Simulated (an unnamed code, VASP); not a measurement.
# MoS2 in two plane-wave programs, part 2 of 2

Aim: how closely do two programs agree when they are given the same cell, functional and k mesh? The structure shown is the end of the unnamed-code relaxation below.

VASP 6.6.1 and the unnamed code.

So far. Step 4 (Side by side): The largest component of a force difference here is 15 meV/Å. A gap on the mesh is an upper bound, since the band edges may lie between its points.

## 5. The unnamed code: relaxation, PBE with D3(BJ)

Level of this step: the unnamed code beside VASP: Kohn-Sham DFT, plane waves, PBE with D3(BJ) (unnamed code).

This run makes the geometry at which the two programs are then compared. The cell compared in this pair holds 150.40 Å³, against 148.16 Å³ for the pair before.

The structure compared here is the end of the unnamed-code relaxation.

input.yaml

```yaml
crystal:
  lattice:
    - [3.0900625, 0.0, 0.0]
    - [-1.54503125, 2.6760726243, 0.0]
    - [0.0, 0.0, 18.206824196]
  atoms:
    - { symbol: Mo, position: [0.0, 0.0, 0.9999832] }
    - { symbol: Mo, position: [0.6666667, 0.3333333, 0.3333165] }
    - { symbol: Mo, position: [0.3333333, 0.6666667, 0.6666499] }
    - { symbol: S, position: [0.0, 0.0, 0.2464551] }
    - { symbol: S, position: [0.0, 0.0, 0.4202617] }
    - { symbol: S, position: [0.6666667, 0.3333333, 0.5797885] }
    - { symbol: S, position: [0.6666667, 0.3333333, 0.753595] }
    - { symbol: S, position: [0.3333333, 0.6666667, 0.9131218] }
    - { symbol: S, position: [0.3333333, 0.6666667, 0.0869283] }
kpoints:
  mp_grid: { grid: [10, 10, 2] }
scf:
  occupations: { method: fermi_dirac, width: 0.02 }
hamiltonian:
  xc: pbe
  pseudopotentials: { kind: paw, paw: { folder: soft_1 } }
  dispersion: d3bj
basis:
  ecutwfc: 600
output:
  forces: true
  stress: true
relax:
  f_tol: 0.005
  max_steps: 70
  cell: { stress_tol: 0.02, p_target: 0, fix: [a, b, alpha, beta, gamma] }
```

The run is started by

```bash
dft run input.yaml --threads 4 --pin off --max-ram 10240MiB --backend cpu --events-out ev --progress --plain --runs-dir out
```

Numbers of over 12 decimals in the logs are rounded to 6 here.

Log:

```text
[...]
Crystal: 9 atoms, lattice volume = 150.556 Å³
Basis set: ecut = 600 eV, 5041 PW (Γ), exchange–correlation on 50×50×300 points (8 copies of the dense FFT grid, shifted against one another)
Bands: 48, of which v1, the nominal top of the filled ones, is band 39 counted from 1 (38 counted from 0)
Symmetry: 18 space group operations
[...]
- { symbol: Mo, position: [0.666667, 0.333333, 0.333316] }
    - { symbol: Mo, position: [0.333333, 0.666667, 0.666649] }
    - { symbol: S, position: [0, 0, 0.246177] }
    - { symbol: S, position: [0, 0, 0.420540] }
    - { symbol: S, position: [0.666667, 0.333333, 0.579510] }
    - { symbol: S, position: [0.666667, 0.333333, 0.753874] }
    - { symbol: S, position: [0.333333, 0.666667, 0.912844] }
    - { symbol: S, position: [0.333333, 0.666667, 0.087207] }
[key lines of the parts left out:]
SCF converged after 13 iterations
Free energy (F): -20292.148502 eV
Fermi energy:    12.335140 eV
P = ⅓ Tr σ = 4.0310 GPa (40.310 kbar)
```

Together with a second run for the bands (not shown), it took 45 s on 4 threads of Arm Neoverse V2, shared host.

## 6. VASP: single point, PBE with D3(BJ), pair 2

The same cell, functional, mesh and smearing now go to VASP, with its own data sets.

INCAR

```
SYSTEM = MoS2
PREC = Accurate
ENCUT = 500
EDIFF = 1E-06
NELM = 120
ISMEAR = -1
SIGMA = 0.02
LREAL = .FALSE.
ALGO = Normal
GGA = PE
IVDW = 12
NBANDS = 48
LASPH = .TRUE.
LORBIT = 11
LWAVE = .FALSE.
LCHARG = .FALSE.
ISIF = 2
GGA_COMPAT = .FALSE.
EFERMI = MIDGAP
KPAR = 2
```

POSCAR

```
MoS2
1.0
    3.0900625000      0.0000000000      0.0000000000
   -1.5450312500      2.6760726243      0.0000000000
    0.0000000000      0.0000000000     18.1877497555
Mo S
3 6
Direct
    0.0000000000      0.0000000000      0.9999826021
    0.6666666667      0.3333333333      0.3333159354
    0.3333333333      0.6666666667      0.6666492688
    0.0000000000      0.0000000000      0.2461771583
    0.0000000000      0.0000000000      0.4205402396
    0.6666666667      0.3333333333      0.5795104916
    0.6666666667      0.3333333333      0.7538735729
    0.3333333333      0.6666666667      0.9128438249
    0.3333333333      0.6666666667      0.0872069063
```

KPOINTS

```
Automatic mesh
0
Gamma
10 10 2
0 0 0
```

PAW data sets: Mo_sv and S (PBE family, release 64).

The run is started by

```bash
mpirun -np 2 vasp_std
```

Log:

```text
[... set-up lines as in an earlier step ...]
 entering main loop
       N       E                     dE             d eps       ncg     rms          rms(c)
DAV:   1     0.686392029232E+03    0.68639E+03   -0.41670E+04  2920   0.151E+03
DAV:   2    -0.289441793948E+02   -0.71534E+03   -0.69058E+03  3224   0.400E+02
DAV:   3    -0.681405117966E+02   -0.39196E+02   -0.38611E+02  3280   0.839E+01
DAV:   4    -0.691087617663E+02   -0.96825E+00   -0.96194E+00  3416   0.129E+01
[...]
DAV:  13    -0.650632817145E+02    0.47541E-04   -0.32057E-04  3320   0.812E-02    0.751E-02
DAV:  14    -0.650632885628E+02   -0.68482E-05   -0.14984E-05  3016   0.189E-02    0.449E-02
DAV:  15    -0.650632888979E+02   -0.33510E-06   -0.26721E-06  2728   0.796E-03
   1 F= -.69146354E+02 E0= -.69146354E+02  d E =-.926672E-11
```

Parts of OUTCAR (step 6):

```text
 Edisp (eV)   -4.08306

  Total       5.54696     5.54696    -0.20216    -0.00000     0.00000     0.00000
  in kB      59.09107    59.09107    -2.15356    -0.00000     0.00000     0.00000
  external pressure =       38.68 kB  Pullay stress =        0.00 kB

 POSITION                                       TOTAL-FORCE (eV/Angst)
 -----------------------------------------------------------------------------------
      0.00000      0.00000     18.18743         0.000000      0.000000      0.000188
      1.54503      0.89202      6.06227         0.000000      0.000000      0.000188
     -0.00000      1.78405     12.12485         0.000000     -0.000000      0.000188
      0.00000      0.00000      4.47741        -0.000000     -0.000000      0.013830
      0.00000      0.00000      7.64868        -0.000000      0.000000     -0.014018
      1.54503      0.89202     10.53999        -0.000000     -0.000000      0.013830
      1.54503      0.89202     13.71126        -0.000000      0.000000     -0.014018
     -0.00000      1.78405     16.60258        -0.000000     -0.000000      0.013830
     -0.00000      1.78405      1.58610        -0.000000      0.000000     -0.014018
 -----------------------------------------------------------------------------------
    total drift:                               -0.000000      0.000000      0.000001

  FREE ENERGIE OF THE ION-ELECTRON SYSTEM (eV)
  ---------------------------------------------------
  free  energy   TOTEN  =       -69.1463535614 eV

  energy  without entropy=      -69.1463535614  energy(sigma->0) =      -69.14635356

[... 1 part as in an earlier step ...]

[... 2 further parts left out ...]
[key lines of the parts left out:]
E-fermi :   8.7184
```

The run ends at a pressure of 3.87 GPa, with forces up to 0.014 eV/Å.

## 7. Comparison

Compared:

```tsv
quantity	unnamed code	VASP	difference
pressure (GPa)	4.03	3.87	+0.16
gap on the k mesh (eV)	0.862	0.879	-0.017
```

The largest component of a force difference here is 14 meV/Å. A gap on the mesh is an upper bound, since the band edges may lie between its points.

## 8. The unnamed code: relaxation, PBE with D3(BJ)

This run makes the geometry at which the two programs are then compared. The cell compared in this pair holds 152.64 Å³, against 150.40 Å³ for the pair before.

The structure compared here is the end of the unnamed-code relaxation.

Changes to input.yaml since step 5:

```diff
@@ -2,5 +2,5 @@
   lattice:
-    - [3.0900625, 0.0, 0.0]
-    - [-1.54503125, 2.6760726243, 0.0]
-    - [0.0, 0.0, 18.206824196]
+    - [3.12159375, 0.0, 0.0]
+    - [-1.560796875, 2.7033794878, 0.0]
+    - [0.0, 0.0, 18.098878598]
   atoms:
```

The run is started by

```bash
dft run input.yaml --threads 4 --pin off --max-ram 10240MiB --backend cpu --events-out ev --progress --plain --runs-dir out
```

Log:

```text
[...]
Crystal: 9 atoms, lattice volume = 152.734 Å³
Basis set: ecut = 600 eV, 5137 PW (Γ), exchange–correlation on 50×50×300 points (8 copies of the dense FFT grid, shifted against one another)
Bands: 48, of which v1, the nominal top of the filled ones, is band 39 counted from 1 (38 counted from 0)
Symmetry: 18 space group operations
[...]
- { symbol: Mo, position: [0.666667, 0.333333, 0.333316] }
    - { symbol: Mo, position: [0.333333, 0.666667, 0.666649] }
    - { symbol: S, position: [0, 0, 0.246319] }
    - { symbol: S, position: [0, 0, 0.420398] }
    - { symbol: S, position: [0.666667, 0.333333, 0.579653] }
    - { symbol: S, position: [0.666667, 0.333333, 0.753731] }
    - { symbol: S, position: [0.333333, 0.666667, 0.912986] }
    - { symbol: S, position: [0.333333, 0.666667, 0.087065] }
[key lines of the parts left out:]
SCF converged after 11 iterations
Free energy (F): -20292.234159 eV
Fermi energy:    12.172131 eV
P = ⅓ Tr σ = 1.9478 GPa (19.478 kbar)
```

Together with a second run for the bands (not shown), it took 46 s on 4 threads of Arm Neoverse V2, shared host.

## 9. VASP: single point, PBE with D3(BJ), pair 3

The same cell, functional, mesh and smearing now go to VASP, with its own data sets.

INCAR is that of step 6.

POSCAR

```
MoS2
1.0
    3.1215937500      0.0000000000      0.0000000000
   -1.5607968750      2.7033794878      0.0000000000
    0.0000000000      0.0000000000     18.0883324812
Mo S
3 6
Direct
    0.0000000000      0.0000000000      0.9999826660
    0.6666666667      0.3333333333      0.3333159993
    0.3333333333      0.6666666667      0.6666493326
    0.0000000000      0.0000000000      0.2463192217
    0.0000000000      0.0000000000      0.4203981124
    0.6666666667      0.3333333333      0.5796525550
    0.6666666667      0.3333333333      0.7537314457
    0.3333333333      0.6666666667      0.9129858883
    0.3333333333      0.6666666667      0.0870647790
```

KPOINTS is that of step 6.

The run is started by

```bash
mpirun -np 2 vasp_std
```

Log:

```text
[... set-up lines as in an earlier step ...]
 entering main loop
       N       E                     dE             d eps       ncg     rms          rms(c)
DAV:   1     0.685273992639E+03    0.68527E+03   -0.41628E+04  2904   0.151E+03
DAV:   2    -0.258137792317E+02   -0.71109E+03   -0.68682E+03  3176   0.399E+02
DAV:   3    -0.682809047727E+02   -0.42467E+02   -0.41740E+02  3344   0.853E+01
DAV:   4    -0.693693916172E+02   -0.10885E+01   -0.10812E+01  3296   0.133E+01
[...]
DAV:  13    -0.652101584953E+02    0.38269E-04   -0.32910E-04  3368   0.807E-02    0.604E-02
DAV:  14    -0.652101639350E+02   -0.54396E-05   -0.15531E-05  3128   0.195E-02    0.397E-02
DAV:  15    -0.652101645124E+02   -0.57748E-06   -0.29739E-06  2808   0.832E-03
   1 F= -.69231845E+02 E0= -.69231845E+02  d E =-.234461E-10
```

OUTCAR, selected parts (step 9):

```text
 Edisp (eV)   -4.02168

  Total       2.65692     2.65692    -0.19560     0.00000     0.00000     0.00000
  in kB      27.88735    27.88735    -2.05307     0.00000     0.00000     0.00000
  external pressure =       17.91 kB  Pullay stress =        0.00 kB

 POSITION                                       TOTAL-FORCE (eV/Angst)
 -----------------------------------------------------------------------------------
      0.00000      0.00000     18.08802        -0.000000      0.000000      0.000233
      1.56080      0.90113      6.02913        -0.000000      0.000000      0.000233
     -0.00000      1.80225     12.05857        -0.000000     -0.000000      0.000233
      0.00000      0.00000      4.45550         0.000000      0.000000      0.013247
      0.00000      0.00000      7.60430         0.000000      0.000000     -0.013480
      1.56080      0.90113     10.48495         0.000000      0.000000      0.013247
      1.56080      0.90113     13.63374         0.000000     -0.000000     -0.013480
     -0.00000      1.80225     16.51439         0.000000      0.000000      0.013247
     -0.00000      1.80225      1.57486         0.000000      0.000000     -0.013480
 -----------------------------------------------------------------------------------
    total drift:                               -0.000000     -0.000000     -0.000077

  FREE ENERGIE OF THE ION-ELECTRON SYSTEM (eV)
  ---------------------------------------------------
  free  energy   TOTEN  =       -69.2318452239 eV

  energy  without entropy=      -69.2318452239  energy(sigma->0) =      -69.23184522

[... 1 part as in an earlier step ...]

[... 2 further parts left out ...]
[key lines of the parts left out:]
E-fermi :   8.6086
```

The run ends at a pressure of 1.79 GPa, with forces up to 0.013 eV/Å.

## 10. Differences

Compared:

```tsv
quantity	unnamed code	VASP	difference
pressure (GPa)	1.95	1.79	+0.16
gap on the k mesh (eV)	0.823	0.840	-0.017
```

The largest component of a force difference here is 14 meV/Å. A gap on the mesh is an upper bound, since the band edges may lie between its points.

## 11. Summary of results

* difference in gap on the k mesh (single point, PBE with D3(BJ), pair 1): -0.017 eV
* r.m.s. force difference (single point, PBE with D3(BJ), pair 1): 7.0 meV/Å
* difference in gap on the k mesh (single point, PBE with D3(BJ), pair 2): -0.017 eV
* r.m.s. force difference (single point, PBE with D3(BJ), pair 2): 6.7 meV/Å
* difference in gap on the k mesh (single point, PBE with D3(BJ), pair 3): -0.017 eV
* r.m.s. force difference (single point, PBE with D3(BJ), pair 3): 6.4 meV/Å

**Reading.** The r.m.s. force difference is 7.0 meV/Å (single point, PBE with D3(BJ), pair 1), within the 12 meV/Å picked in this series as the mark of a large difference. 3 further pairs of this series are not shown here. How closely two codes agree says nothing of how well the functional describes the real material.

[Lines on the potential files, build, host, timing and source positions are cut from VASP's logs without a mark.]

[Logs are printed without paths, hosts, clocks, repeated set-up lines and the standing remarks that a program may print on its own settings, such as how far it seeks lower states.]

[Hosts, paths, dates, database ids (printed as entryN), source tags and the programs' standing remarks are cut or masked in the printed files.]

[VASP runs that did not converge can be left out without a line of their own.]
